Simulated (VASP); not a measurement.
# DySb (Fm-3m) in VASP: notebook

The runs below take DySb through single point, relaxation of cell and atoms, with PBEsol.

Program: VASP 6.6.1. These are calculated values, not measurements. Logs are shortened: lines on timing, memory, paths and dates and some standing lists are left out, and cuts for length are marked.

## Step 1: The cell of the first run

Symmetry: Fm-3m, No. 225, cubic system. The conventional cell has a = 6.144 Å, b = 6.144 Å, c = 6.144 Å, α = 90.00°, β = 90.00°, γ = 90.00°. Within 4.0 Å of Dy (site symmetry m-3m) lie 6 Sb at 3.07 Å. Sb (site symmetry m-3m) has 6 Dy at 3.07 Å within 4.0 Å.

## Step 2: Single point, PBEsol, collinear spin, ferromagnetic start

INCAR

```
PREC = Accurate ; ENCUT = 520
EDIFF = 1E-7 ; ISMEAR = -1
SIGMA = 0.05 ; LREAL = False
LASPH = True ; NELM = 150
ALGO = Normal ; ISIF = 2
LWAVE = False ; LCHARG = False
ISPIN = 2 ; MAGMOM = 5 0
LORBIT = 11 ; LMAXMIX = 6
GGA = PS ; NBANDS = 24
```

KPOINTS

```
regular mesh
0
Gamma
  9 9 9
```

POSCAR

```
DySb
1.0
    0.0000000000      3.0719868131      3.0719868131
    3.0719868131      0.0000000000      3.0719868131
    3.0719868131      3.0719868131      0.0000000000
Dy Sb
1 1
Direct
    0.0000000000      0.0000000000      0.0000000000
    0.5000000000      0.5000000000      0.5000000000
```

Potentials or basis: VASP PAW PBE potentials, release 64 (Dy, Sb).

Command:

```sh
> cat potpaw_PBE.64/Dy/POTCAR potpaw_PBE.64/Sb/POTCAR > POTCAR
> mpirun -np 1 vasp_std > vasp.out
```

OUTCAR:

```text
PREC = Accurate
   ENCUT = 520
   EDIFF = 1E-7
   ISMEAR = -1
   LREAL = False
   LASPH = True
   NELM = 150
   ISIF = 2
   ISPIN = 2
   LORBIT = 11
   GGA = PS

 ion  position               nearest neighbor table
   1  0.000  0.000  0.000-   2 3.07   2 3.07   2 3.07   2 3.07   2 3.07   2 3.07
   2  0.500  0.500  0.500-   1 3.07   1 3.07   1 3.07   1 3.07   1 3.07   1 3.07

  LATTYP: Found a face centered cubic cell.
 ALAT       =     6.1439736262

  Lattice vectors:

 A1 = (   0.0000000000,   3.0719868131,   3.0719868131)
 A2 = (   3.0719868131,   0.0000000000,   3.0719868131)
 A3 = (   3.0719868131,   3.0719868131,   0.0000000000)

Analysis of symmetry for initial positions (statically):
=====================================================================
 Subroutine PRICEL returns:
 Original cell was already a primitive cell.

 Routine SETGRP: Setting up the symmetry group for a
 face centered cubic supercell.

 Subroutine GETGRP returns: Found 48 space group operations
 (whereof 48 operations were pure point group operations)
 out of a pool of 48 trial point group operations.

The static configuration has the point symmetry O_h .

Analysis of symmetry for dynamics (positions and initial velocities):
=====================================================================
 Subroutine PRICEL returns:
 Original cell was already a primitive cell.

 Routine SETGRP: Setting up the symmetry group for a
 face centered cubic supercell.

 Subroutine GETGRP returns: Found 48 space group operations
 (whereof 48 operations were pure point group operations)
 out of a pool of 48 trial point group operations.

The dynamic configuration has the point symmetry O_h .

Analysis of structural, dynamic, and magnetic symmetry:
=====================================================================
 Subroutine PRICEL returns:
 Original cell was already a primitive cell.

 Routine SETGRP: Setting up the symmetry group for a
 face centered cubic supercell.

 Subroutine GETGRP returns: Found 48 space group operations
 (whereof 48 operations were pure point group operations)
 out of a pool of 48 trial point group operations.

The overall configuration has the point symmetry O_h .

 Subroutine INISYM returns: Found 48 space group operations
 (whereof 48 operations are pure point group operations),
 and found     1 'primitive' translations

----------------------------------------------------------------------------------------

                                     Primitive cell

  volume of cell :      57.9813

  direct lattice vectors                    reciprocal lattice vectors
     0.000000000  3.071986813  3.071986813    -0.162761115  0.162761115  0.162761115
     3.071986813  0.000000000  3.071986813     0.162761115 -0.162761115  0.162761115
     3.071986813  3.071986813  0.000000000     0.162761115  0.162761115 -0.162761115

  length of vectors
     4.344445415  4.344445415  4.344445415     0.281910521  0.281910521  0.281910521

  position of ions in fractional coordinates (direct lattice)
     0.000000000  0.000000000  0.000000000
     0.500000000  0.500000000  0.500000000

  ion indices of the primitive-cell ions
   primitive index   ion index
                 1           1
                 2           2

----------------------------------------------------------------------------------------

 KPOINTS: regular mesh

Automatic generation of k-mesh.
 Grid dimensions read from file:
 generate k-points for:    9    9    9

 Generating k-lattice:

  Cartesian coordinates                     Fractional coordinates (reciprocal lattice)
    -0.018084568  0.018084568  0.018084568     0.111111111  0.000000000  0.000000000
     0.018084568 -0.018084568  0.018084568     0.000000000  0.111111111  0.000000000
     0.018084568  0.018084568 -0.018084568     0.000000000  0.000000000  0.111111111

  Length of vectors
     0.031323391  0.031323391  0.031323391

  Shift w.r.t. Gamma in fractional coordinates (k-lattice)
     0.000000000  0.000000000  0.000000000

 Subroutine IBZKPT returns following result:
 ===========================================

 Found     35 irreducible k-points:

 Following reciprocal coordinates:
            Coordinates               Weight
  0.000000  0.000000  0.000000      1.000000
  0.111111  0.000000  0.000000      8.000000
  0.222222  0.000000  0.000000      8.000000
  0.333333  0.000000  0.000000      8.000000
  0.444444  0.000000  0.000000      8.000000
  0.111111  0.111111  0.000000      6.000000
[... 16 lines left out ...]
 -0.333333  0.333333  0.000000     12.000000
  0.444444  0.444444  0.000000      6.000000
 [... further k-points ...]
   k-points           NKPTS =     35   k-points in BZ     NKDIM =     35   number of bands    NBANDS=     24
   number of dos      NEDOS =    301   number of ions     NIONS =      2
   total plane-waves  NPLWV =  32768
   dimension x,y,z NGX =    32 NGY =   32 NGZ =   32
   dimension x,y,z NGXF=    64 NGYF=   64 NGZF=   64
   ions per type =               1   1
   NGX,Y,Z   is equivalent  to a cutoff of  12.25, 12.25, 12.25 a.u.
   NGXF,Y,Z  is equivalent  to a cutoff of  24.49, 24.49, 24.49 a.u.
 SYSTEM =  unknown system
   PREC   = accura    normal or accurate (medium, high low for compatibility)
   ISTART =      0    job   : 0-new  1-cont  2-samecut
   ICHARG =      2    charge: 1-file 2-atom 10-const
   ISPIN  =      2    spin polarized calculation?
   LNONCOLLINEAR =      F non collinear calculations
   LSORBIT =      F    spin-orbit coupling
   LASPH  =      T    aspherical Exc in radial PAW
   ENCUT  =  520.0 eV  38.22 Ry    6.18 a.u.   8.08  8.08  8.08*2*pi/ulx,y,z
   NELM   =    150;   NELMIN=  2; NELMDL= -5     # of ELM steps
   EDIFF  = 0.1E-06   stopping-criterion for ELM
   LREAL  =      F    real-space projection
   EDIFFG = 0.1E-05   stopping-criterion for IOM
   NSW    =      0    number of steps for IOM
   IBRION =     -1    ionic relax: 0-MD 1-quasi-New 2-CG
   NFREE  =      0    steps in history (QN), initial steepest desc. (CG)
   ISIF   =      2    stress and relaxation
   ISYM   =      2    0-nonsym 1-usesym 2-fastsym
   POTIM  = 0.5000    time-step for ionic-motion
   TEBEG  =    0.0;   TEEND  =   0.0 temperature during run
   PSTRESS=    0.0 pullay stress
   NELECT =      25.0000    total number of electrons
   NUPDOWN=      -1.0000    fix difference up-down
   EMIN   =  10.00;   EMAX   =-10.00  energy-range for DOS
   EFERMI =   0.00;   METHOD = LEGACY
   ISMEAR =    -1;   SIGMA  =   0.05  broadening in eV -4-tet -1-fermi 0-gaus
   EFERMI_NEDOS =   21; number of points for ismear=-14 and -15
   IALGO  =     38    algorithm
   IMIX   =      4    mixing-type and parameters
     AMIX     =   0.40;   BMIX     =  1.00
     AMIX_MAG =   1.60;   BMIX_MAG =  1.00
  volume/ion in A,a.u.               =      28.99       195.64
  Fermi-wavevector in a.u.,A,eV,Ry     =   1.236779  2.337174 20.811780  1.529623
  Thomas-Fermi vector in A             =   2.371374
   LORBIT       =     11    0 simple, 1 ext, 2 COOP (PROOUT), +10 PAW based schemes
   GGA     = PS    functional components
   LHFCALC =     F    Hartree Fock is set to
   AEXX    =    0.0000 exact exchange contribution
   IVDW    =     0    specifies the selected vdW correction
   LEPSILON=     F    determine dielectric tensor
   LRPA    =     F    only Hartree local field effects (RPA)
 spin polarized calculation
  energy-cutoff  :      520.00
  volume of cell :       57.98
 maximum number of plane-waves:      1580
   NGX = 17   NGY = 17   NGZ = 17

 number of electron      25.0000008 magnetization       4.7808525

 Free energy of the ion-electron system (eV)
  ---------------------------------------------------
  ext. energy  EPLUGINS =         0.00000000
  ---------------------------------------------------
  free energy    TOTEN  =       -14.85494590 eV

  energy without entropy =      -14.77811875  energy(sigma->0) =      -14.81653233

 E-fermi :   4.4020     XC(G=0): -10.2162

 val. band max:        4.4015116909   @ k =   0.0000   0.0000   0.0000
 cond. band min:       4.4106351806   @ k =  -0.2222   0.3333   0.1111
 fundamental gap:      0.0091234897
 Fermi energy:         4.4020012138

 spin component 1

 k-point     1 :       0.0000    0.0000    0.0000
  band No.  band energies     occupation
      1     -42.4722      1.00000
      2     -18.2099      1.00000
      3     -18.2099      1.00000
      4     -18.2099      1.00000
      5      -5.1877      1.00000
      6       0.7386      1.00000
[... 16 lines left out ...]
     23      16.9439      0.00000
     24      16.9439      0.00000
[... 598 lines left out ...]
      2     -18.3051      1.00000
      3     -18.2486      1.00000
      4     -18.2486      1.00000
      5      -3.9752      1.00000
      6       0.7803      1.00000
[... 16 lines left out ...]
     23      15.8801      0.00000
     24      15.9737      0.00000

 [... further k-points ...]

 spin component 2

 k-point     1 :       0.0000    0.0000    0.0000
  band No.  band energies     occupation
      1     -40.3840      1.00000
      2     -16.7197      1.00000
      3     -16.7197      1.00000
      4     -16.7197      1.00000
      5      -5.1401      1.00000
      6       4.3606      0.69612
[... 16 lines left out ...]
     23      17.3131      0.00000
     24      17.3131      0.00000
[... 598 lines left out ...]
      2     -16.8396      1.00000
      3     -16.7681      1.00000
      4     -16.7681      1.00000
      5      -3.9500      1.00000
      6       2.1121      1.00000
[... 16 lines left out ...]
     23      16.1151      0.00000
     24      16.1151      0.00000

 [... further k-points ...]

------------------------ aborting loop because EDIFF is reached ----------------------------------------

  FORCE on cell =-STRESS in cart. coord.  units (eV):
  Direction    XX          YY          ZZ          XY          YZ          ZX
  --------------------------------------------------------------------------------------
  -------------------------------------------------------------------------------------
  Total        0.0550823      0.0550823      0.0550823      0.0000000      0.0000000      0.0000000
  in kB        1.5220708      1.5220708      1.5220708      0.0000000      0.0000000      0.0000000
  external PRESSURE =       1.5220708 kB  Pullay stress =       0.0000000 kB

 VOLUME and BASIS-vectors are now :
 -----------------------------------------------------------------------------
  energy-cutoff  :      520.00
  volume of cell :       57.98
      direct lattice vectors                 reciprocal lattice vectors
     0.000000000  3.071986813  3.071986813    -0.162761115  0.162761115  0.162761115
     3.071986813  0.000000000  3.071986813     0.162761115 -0.162761115  0.162761115
     3.071986813  3.071986813  0.000000000     0.162761115  0.162761115 -0.162761115

 POSITION                                       TOTAL-FORCE (eV/Angst)
 -----------------------------------------------------------------------------------
      0.00000      0.00000      0.00000         0.000000      0.000000      0.000000
      3.07199      3.07199      3.07199        -0.000000     -0.000000     -0.000000
 -----------------------------------------------------------------------------------
    total drift:                                0.000000     -0.000000     -0.000000

  FREE ENERGIE OF THE ION-ELECTRON SYSTEM (eV)
  ---------------------------------------------------
  free  energy   TOTEN  =       -14.8549459024 eV

  energy  without entropy=      -14.7781187486  energy(sigma->0) =      -14.81653233

 total charge

# of ion       s       p       d       f       tot
--------------------------------------------------
    1        2.088   5.831   0.549   9.211  17.678
    2        1.126   1.438   0.013   0.000   2.577
--------------------------------------------------
tot          3.214   7.268   0.562   9.211  20.255

 magnetization (x)

# of ion       s       p       d       f       tot
--------------------------------------------------
    1        0.005  -0.052   0.050   4.672   4.674
    2       -0.004  -0.010   0.001   0.000  -0.013
--------------------------------------------------
tot          0.001  -0.063   0.051   4.672   4.661
```

It took 87 s on 1 thread of Intel Xeon 6975P-C (Granite Rapids), shared host; peak memory 0.27 GiB.

What came out:

```yaml
Free_energy: -14.8549 eV
Pressure: 0.2 GPa
Net_moment: 4.78 μB per cell
Site_moments: Dy +4.67; Sb -0.01 μB
Valence_electrons_inside_the_program's_atomic_spheres: Dy 17.68; Sb 2.58
```

Caveat: the magnetic or orbital state may not be the lowest; the PAW data sets were made with another functional, which shifts forces and pressure a little; spin-orbit coupling is left out, which moves the levels of the heavy elements; semilocal functionals describe open f shells poorly, which spoils levels, moments and volumes. The state reached can hang on the start; a lower one may exist.

## Step 3: Relaxation of cell and atoms, PBEsol, collinear spin, ferromagnetic start

This run uses another cell than the first one, of 29.12 Å³/atom.

INCAR

```
SYSTEM = DySb
PREC = Accurate
ENCUT = 600
EDIFF = 1E-6
ISMEAR = -1
SIGMA = 0.05
LREAL = .FALSE.
LASPH = .TRUE.
NELM = 150
ALGO = Normal
ISIF = 3
LWAVE = .FALSE.
LCHARG = .FALSE.
ISPIN = 2
MAGMOM = 5 0
LORBIT = 11
LMAXMIX = 6
GGA = PS
IBRION = 2
NSW = 100
EDIFFG = -0.005
```

KPOINTS

```
Automatic mesh
0
G
  9 9 9
  0 0 0
```

POSCAR

```
DySb
1.0
    0.0000000000      3.0765000000      3.0765000000
    3.0765000000      0.0000000000      3.0765000000
    3.0765000000      3.0765000000      0.0000000000
Dy Sb
1 1
Direct
    0.0000000000      0.0000000000      0.0000000000
    0.5000000000      0.5000000000      0.5000000000
```

Potentials or basis: VASP PAW PBE potentials, release 64 (Dy, Sb).

Command:

```sh
> cat potpaw_PBE.64/Dy/POTCAR potpaw_PBE.64/Sb/POTCAR > POTCAR
> mpirun -np 1 vasp_std > vasp.out
```

Run time: 2.9 min. Hardware: 1 thread of Intel Xeon 6975P-C (Granite Rapids), shared host; peak memory 0.32 GiB.

The run converged. Its results:

- Free energy: -14.8559 eV
- Relaxed volume: 29.05 Å³/atom
- Relaxed cell: a = 4.348 Å, b = 4.348 Å, c = 4.348 Å, α = 60.00°, β = 60.00°, γ = 60.00°
- Space group after relaxing (to 0.1 Å): Fm-3m (No. 225)
- Energy gained by relaxing: 0.0 meV/atom
- Ionic steps: 2
- Pressure after relaxing: 0.0 GPa
- Net moment: 4.78 μB per cell
- Site moments: Dy +4.67; Sb -0.01 μB
- Valence electrons inside the program's atomic spheres: Dy 17.68; Sb 2.58

Final structure:
```
Dy Sb
1.0
     0.00000    3.07419    3.07419
     3.07419    0.00000    3.07419
     3.07419    3.07419    0.00000
Dy Sb
1 1
Direct
  0.00000 0.00000 0.00000
  0.50000 0.50000 0.50000
```

Levels at points of the mesh, in eV from the Fermi level:
Spin up:
```csv
k point,band 12,band 13,band 14,band 15,band 16,band 17,band 18,band 19
"(0.00, 0.00, 0.00)",-2.93,1.40,1.40,1.40,1.72,1.72,1.72,2.44
```
Spin down:
```csv
k point,band 7,band 8,band 9,band 10,band 11,band 12,band 13,band 14
"(0.00, 0.00, 0.00)",-0.04,-0.04,0.00,0.00,0.00,0.72,1.93,1.93
```

Caveat: the magnetic or orbital state may not be the lowest; the PAW data sets were made with another functional, which shifts forces and pressure a little; spin-orbit coupling is left out, which moves the levels of the heavy elements; semilocal functionals describe open f shells poorly, which spoils levels, moments and volumes. The state reached can hang on the start; a lower one may exist.

## Step 4: Single point, PBEsol, collinear spin, ferromagnetic start

INCAR

```
SYSTEM = DySb
PREC = Accurate
ENCUT = 520
EDIFF = 1E-6
ISMEAR = -1
SIGMA = 0.05
LREAL = .False.
LASPH = .True.
NELM = 150
ALGO = Normal
ISIF = 2
LWAVE = .False.
LCHARG = .False.
ISPIN = 2
MAGMOM = 5 0
LORBIT = 11
LMAXMIX = 6
GGA = PS
NBANDS = 24
```

KPOINTS

```
regular mesh
0
Gamma
  9 9 9
  0 0 0
```

POSCAR

```
DySb
1.0
    0.0000000000      3.0733416254      3.0733416254
    3.0733416254      0.0000000000      3.0733416254
    3.0733416254      3.0733416254      0.0000000000
Dy Sb
1 1
Direct
    0.0000000000      0.0000000000      0.0000000000
    0.5000000000      0.5000000000      0.5000000000
```

Command:

```sh
> cat potpaw_PBE.64/Dy/POTCAR potpaw_PBE.64/Sb/POTCAR > POTCAR
> mpirun -np 1 vasp_std > vasp.out
```

It took 100 s on 1 thread of Intel Xeon 6975P-C (Granite Rapids), shared host; peak memory 0.27 GiB.

It converged, with:

- Free energy: -14.8550 eV
- Pressure: 0.0 GPa
- Net moment: 4.78 μB per cell
- Site moments: Dy +4.67; Sb -0.01 μB
- Valence electrons inside the program's atomic spheres: Dy 17.68; Sb 2.58

Levels at points of the mesh, in eV from the Fermi level:
Spin up:
| k point | band 13 | band 14 | band 15 | band 16 | band 17 | band 18 |
| --- | --- | --- | --- | --- | --- | --- |
| (0.00, 0.00, 0.00) | 1.40 | 1.40 | 1.40 | 1.72 | 1.72 | 1.72 |
Spin down:
| k point | band 7 | band 8 | band 9 | band 10 | band 11 | band 12 | band 13 | band 14 |
| --- | --- | --- | --- | --- | --- | --- | --- | --- |
| (0.00, 0.00, 0.00) | -0.04 | -0.04 | 0.00 | 0.00 | 0.00 | 0.72 | 1.93 | 1.93 |

Caveat: the magnetic or orbital state may not be the lowest; the PAW data sets were made with another functional, which shifts forces and pressure a little; spin-orbit coupling is left out, which moves the levels of the heavy elements; semilocal functionals describe open f shells poorly, which spoils levels, moments and volumes. The state reached can hang on the start; a lower one may exist.

## Step 5: Overview

| task | cell | cutoff (eV) | gap on the mesh (eV) | pressure (GPa) | moment (μB) |
| --- | --- | --- | --- | --- | --- |
| single point | a = 4.344 Å, angles 60.0°, 2 atoms | 520 | none | 0.2 | 4.78 |
| relaxation of cell and atoms | relaxed from a = 4.351 Å, angles 60.0°, 2 atoms | 600 | none | 0.0 | 4.78 |
| single point | a = 4.346 Å, angles 60.0°, 2 atoms | 520 | none | 0.0 | 4.78 |

Alike in all rows: level PBEsol; potentials or basis VASP PAW PBE potentials, release 64 (Dy, Sb); spin collinear, ferromagnetic start; k mesh 9 × 9 × 9; smearing fermi-dirac 0.05 eV.

Caveats: the magnetic or orbital state may not be the lowest; the PAW data sets were made with another functional, which shifts forces and pressure a little; spin-orbit coupling is left out, which moves the levels of the heavy elements; semilocal functionals describe open f shells poorly, which spoils levels, moments and volumes.

Absolute energies hang on the potentials; compare differences alone.
